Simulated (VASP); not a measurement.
# Lu3Al (Pm-3m) in VASP: further runs, part 2 of 2

VASP 6.6.1.

**3. Single point, r2SCAN**

This run uses another cell than the first one, of 26.00 Å³/atom.

POSCAR reads:

```
Lu3Al
1.0
    4.7024085646      0.0000000000      0.0000000000
    0.0000000000      4.7024085646      0.0000000000
    0.0000000000      0.0000000000      4.7024085646
Lu Al
3 1
Direct
    0.0000000000      0.5000000000      0.5000000000
    0.5000000000      0.0000000000      0.5000000000
    0.5000000000      0.5000000000      0.0000000000
    0.0000000000      0.0000000000      0.0000000000
```

INCAR.step1 reads:

```
PREC = Accurate
ENCUT = 520
ISMEAR = -1
SIGMA = 0.1
LREAL = F
LASPH = T
NELM = 80
NBANDS = 47
GGA = PE
ALGO = Normal
EDIFF = 1E-4
LWAVE = T
LCHARG = F
```

INCAR.step2 reads:

```
PREC = Accurate
ENCUT = 520
EDIFF = 1E-6
ISMEAR = -1
SIGMA = 0.1
LREAL = F
LASPH = T
NELM = 80
ALGO = Normal
ISIF = 2
LWAVE = F
LCHARG = F
METAGGA = R2SCAN
LMIXTAU = T
NBANDS = 47
ISTART = 1
```

KPOINTS reads:

```
Automatic mesh
0
Gamma
  5 5 5
```

Potentials or basis: VASP PAW PBE potentials, release 64 (Lu, Al).

On the command line:

```bash
$ cat potpaw_PBE.64/Lu/POTCAR potpaw_PBE.64/Al/POTCAR > POTCAR
$ cp INCAR.step1 INCAR
$ mpirun -np 1 vasp_std > vasp.out
$ cp INCAR.step2 INCAR
$ mpirun -np 1 vasp_std > vasp.out
```

OUTCAR:

```text
PREC = Accurate
   ENCUT = 520
   EDIFF = 1E-6
   ISMEAR = -1
   LREAL = F
   LASPH = T
   NELM = 80
   ISIF = 2
   METAGGA = R2SCAN
   ISTART = 1

 ion  position               nearest neighbor table
   1  0.000  0.500  0.500-   2 3.33   3 3.33   4 3.33   3 3.33   4 3.33   2 3.33   4 3.33   4 3.33
                             2 3.33   3 3.33   3 3.33   2 3.33
   2  0.500  0.000  0.500-   1 3.33   3 3.33   4 3.33   3 3.33   4 3.33   1 3.33   3 3.33   3 3.33
                             1 3.33   4 3.33   4 3.33   1 3.33
[... 688 lines left out ...]
  --------------------------------------------------------------------------------------
  -------------------------------------------------------------------------------------
  Total       -1.5751337     -1.5751337     -1.5751337      0.0000000      0.0000000     -0.0000000
  in kB      -24.2698411    -24.2698411    -24.2698411      0.0000000      0.0000000     -0.0000000
  external PRESSURE =     -24.2698411 kB  Pullay stress =       0.0000000 kB

 VOLUME and BASIS-vectors are now :
 -----------------------------------------------------------------------------
  energy-cutoff  :      520.00
  volume of cell :      103.98
      direct lattice vectors                 reciprocal lattice vectors
     4.702408565  0.000000000  0.000000000     0.212656979  0.000000000  0.000000000
     0.000000000  4.702408565  0.000000000     0.000000000  0.212656979  0.000000000
     0.000000000  0.000000000  4.702408565     0.000000000  0.000000000  0.212656979

 POSITION                                       TOTAL-FORCE (eV/Angst)
 -----------------------------------------------------------------------------------
      0.00000      2.35120      2.35120         0.000000      0.000000      0.000000
      2.35120      0.00000      2.35120         0.000000      0.000000      0.000000
      2.35120      2.35120      0.00000         0.000000      0.000000      0.000000
      0.00000      0.00000      0.00000         0.000000      0.000000      0.000000
 -----------------------------------------------------------------------------------
    total drift:                                0.000000      0.000000      0.000000

  FREE ENERGIE OF THE ION-ELECTRON SYSTEM (eV)
  ---------------------------------------------------
  free  energy   TOTEN  =      -121.7563626637 eV

  energy  without entropy=     -121.6185460916  energy(sigma->0) =     -121.68745438
```

Run time: 2 min. Hardware: 1 thread of AMD EPYC 9R45 (Zen 5), shared host; peak memory 0.2 GiB.

Results:

* Free energy: -121.7564 eV
* Pressure: -2.4 GPa
* Band gap on the k mesh: zero (bands 39 and 40 overlap by 0.99 eV)

Levels at points of the mesh, in eV from the Fermi level:
| k point | band 37 | band 38 | band 39 | band 40 | band 41 | band 42 |
| --- | --- | --- | --- | --- | --- | --- |
| (0.00, 0.00, 0.00) | -1.30 | -0.39 | -0.39 | -0.39 | 0.44 | 0.44 |

Caveat: the PAW data sets were made with another functional, which shifts forces and pressure a little; spin-orbit coupling is left out, which moves the levels of the heavy elements.

**4. Single point, r2SCAN**

This run uses another cell than the first one, of 26.61 Å³/atom.

POSCAR reads:

```
Lu3Al
1.0
    4.7394369283      0.0000000000      0.0000000000
    0.0000000000      4.7394369283      0.0000000000
    0.0000000000      0.0000000000      4.7394369283
Lu Al
3 1
Direct
    0.0000000000      0.5000000000      0.5000000000
    0.5000000000      0.0000000000      0.5000000000
    0.5000000000      0.5000000000      0.0000000000
    0.0000000000      0.0000000000      0.0000000000
```

INCAR.step1 reads:

```
  PREC = Accurate
  ENCUT = 520
  ISMEAR = -1
  SIGMA = 0.1
  LREAL = False
  LASPH = True
  NELM = 80
  NBANDS = 47
  GGA = PE
  ALGO = Normal
  EDIFF = 1E-4
  LWAVE = True
  LCHARG = False
```

INCAR.step2 reads:

```
  PREC = Accurate
  ENCUT = 520
  EDIFF = 1E-7
  ISMEAR = -1
  SIGMA = 0.1
  LREAL = False
  LASPH = True
  NELM = 80
  ALGO = Normal
  ISIF = 2
  LWAVE = False
  LCHARG = False
  METAGGA = R2SCAN
  LMIXTAU = True
  NBANDS = 47
  ISTART = 1
```

KPOINTS is that of step 3.

On the command line:

```bash
$ cat potpaw_PBE.64/Lu/POTCAR potpaw_PBE.64/Al/POTCAR > POTCAR
$ cp INCAR.step1 INCAR
$ mpirun -np 1 vasp_std > vasp.out
$ cp INCAR.step2 INCAR
$ mpirun -np 1 vasp_std > vasp.out
```

It took 2.2 min on 1 thread of AMD EPYC 9R45 (Zen 5), shared host; peak memory 0.21 GiB.

Results (log left out):

* Free energy: -121.7126 eV
* Pressure: -3.6 GPa
* Band gap on the k mesh: zero (bands 39 and 40 overlap by 1.01 eV)

Levels at points of the mesh, in eV from the Fermi level:
| k point | band 35 | band 36 | band 37 | band 38 | band 39 | band 40 | band 41 | band 42 | band 43 | band 44 |
| --- | --- | --- | --- | --- | --- | --- | --- | --- | --- | --- |
| (0.00, 0.00, 0.00) | -3.22 | -1.26 | -1.26 | -0.36 | -0.36 | -0.36 | 0.39 | 0.39 | 0.39 | 3.61 |

Caveat: the cell stands under tension; the PAW data sets were made with another functional, which shifts forces and pressure a little; spin-orbit coupling is left out, which moves the levels of the heavy elements.

**5. Single point, r2SCAN**

This run uses another cell than the first one, of 27.23 Å³/atom.

POSCAR reads:

```
Lu3Al
1.0
    4.7758955682      0.0000000000      0.0000000000
    0.0000000000      4.7758955682      0.0000000000
    0.0000000000      0.0000000000      4.7758955682
Lu Al
3 1
Direct
    0.0000000000      0.5000000000      0.5000000000
    0.5000000000      0.0000000000      0.5000000000
    0.5000000000      0.5000000000      0.0000000000
    0.0000000000      0.0000000000      0.0000000000
```

INCAR.step1 reads:

```
ALGO     = Normal         # electronic algorithm
EDIFF    = 1E-4           # SCF threshold, eV
ENCUT    = 520            # plane-wave cutoff, eV
GGA      = PE             # functional
ISMEAR   = -1             # smearing method
LASPH    = T              # aspherical terms in the spheres
LCHARG   = F              # write CHGCAR
LREAL    = F              # projectors in reciprocal space
LWAVE    = T              # write WAVECAR
NBANDS   = 47             # bands
NELM     = 80             # most SCF steps
PREC     = Accurate       # precision mode
SIGMA    = 0.1            # smearing width, eV
```

INCAR.step2 reads:

```
ALGO     = Normal         # electronic algorithm
EDIFF    = 1E-6           # SCF threshold, eV
ENCUT    = 520            # plane-wave cutoff, eV
ISIF     = 2              # what is computed and relaxed
ISMEAR   = -1             # smearing method
ISTART   = 1            
LASPH    = T              # aspherical terms in the spheres
LCHARG   = F              # write CHGCAR
LMIXTAU  = T            
LREAL    = F              # projectors in reciprocal space
LWAVE    = F              # write WAVECAR
METAGGA  = R2SCAN         # meta-GGA
NBANDS   = 47             # bands
NELM     = 80             # most SCF steps
PREC     = Accurate       # precision mode
SIGMA    = 0.1            # smearing width, eV
```

KPOINTS reads:

```
k-points
0
Gamma
  5 5 5
```

On the command line:

```bash
$ cat potpaw_PBE.64/Lu/POTCAR potpaw_PBE.64/Al/POTCAR > POTCAR
$ cp INCAR.step1 INCAR
$ mpirun -np 1 vasp_std > vasp.out
$ cp INCAR.step2 INCAR
$ mpirun -np 1 vasp_std > vasp.out
```

Run time: 2.1 min. Hardware: 1 thread of AMD EPYC 9R45 (Zen 5), shared host; peak memory 0.21 GiB.

The run converged. Its results:

```yaml
Free_energy: -121.6511 eV
Pressure: -4.7 GPa
Band_gap_on_the_k_mesh: zero (bands 39 and 40 overlap by 1.02 eV)
```

Levels at points of the mesh, in eV from the Fermi level:
```tsv
k point	band 35	band 36	band 37	band 38	band 39	band 40	band 41	band 42	band 43	band 44
(0.00, 0.00, 0.00)	-3.16	-1.23	-1.23	-0.32	-0.32	-0.32	0.34	0.34	0.34	3.55
```

Caveat: the cell stands under tension; the PAW data sets were made with another functional, which shifts forces and pressure a little; spin-orbit coupling is left out, which moves the levels of the heavy elements.

**6. Overview**

```csv
cell,gap on the mesh (eV),pressure (GPa)
"a = 4.665 Å, 4 atoms",none,-1.1
"a = 4.702 Å, 4 atoms",none,-2.4
"a = 4.739 Å, 4 atoms",none,-3.6
"a = 4.776 Å, 4 atoms",none,-4.7
```

Alike in all rows: task single point; level r2SCAN; potentials or basis VASP PAW PBE potentials, release 64 (Lu, Al); no spin polarisation; k mesh 5 × 5 × 5; cutoff (eV) 520; smearing fermi-dirac 0.1 eV.

Caveats: the PAW data sets were made with another functional, which shifts forces and pressure a little; spin-orbit coupling is left out, which moves the levels of the heavy elements; the cell stands under tension (at least some runs).

Absolute energies hang on the potentials; compare differences alone.
